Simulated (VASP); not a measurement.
CsGeI3: single point with PBE

CsGeI3:

```xyz
5
Lattice="4.2153 2.4337 3.4656 -4.2153 2.4337 3.4656 0.0000 -4.8674 3.4656" Properties=species:S:1:pos:R:3 pbc="T T T"
I    -2.0996    1.2122    7.0193
I     0.0000   -2.4244    7.0193
I     2.0996    1.2122    7.0193
Cs    0.0000    0.0000    0.1102
Ge    0.0000    0.0000    5.4684
```

| Quantity | Value |
| --- | --- |
| Program | VASP 6.6.1 |
| Task | single point |
| Functional | PBE |
| Potentials or basis | VASP PAW PBE potentials, release 64 (I, Cs_sv, Ge_d) |
| Cutoff | 520 eV |
| k mesh | 3 × 3 × 3 |
| Occupations | fermi-dirac, width 0.1 eV |
| Spin | no spin polarisation |
| Dipole correction | no |
| Further INCAR settings | ALGO = Fast; EDIFF = 1e-06; NBANDS = 30 |

```
Pressure               : 0.0 GPa
Largest force          : 0.007 eV/Å
Band gap on the k mesh : 3.08 eV, indirect (least direct gap 3.08 eV)
```

Forces on the atoms (eV/Å):
```
I    0.002 -0.001  0.002
I    0.000  0.002  0.002
I   -0.002 -0.001  0.002
Cs   0.000  0.000  0.001
Ge   0.000  0.000 -0.007
```

Levels at points of the mesh, in eV from the valence-band top:
```tsv
k point	band 20	band 21	band 22	band 23	band 24	band 25
(0.00, 0.00, 0.00)	-0.28	-0.28	-0.28	4.26	4.90	4.90
```

Wall time 23 s on 1 thread of Intel(R) Xeon(R) 6975P-C (Granite Rapids) (shared host), peak memory 0.34 GiB.

Caveat: spin-orbit coupling is left out, which moves the levels of the heavy elements; an odd mesh through Γ misses points on the zone boundary, where band edges often lie.
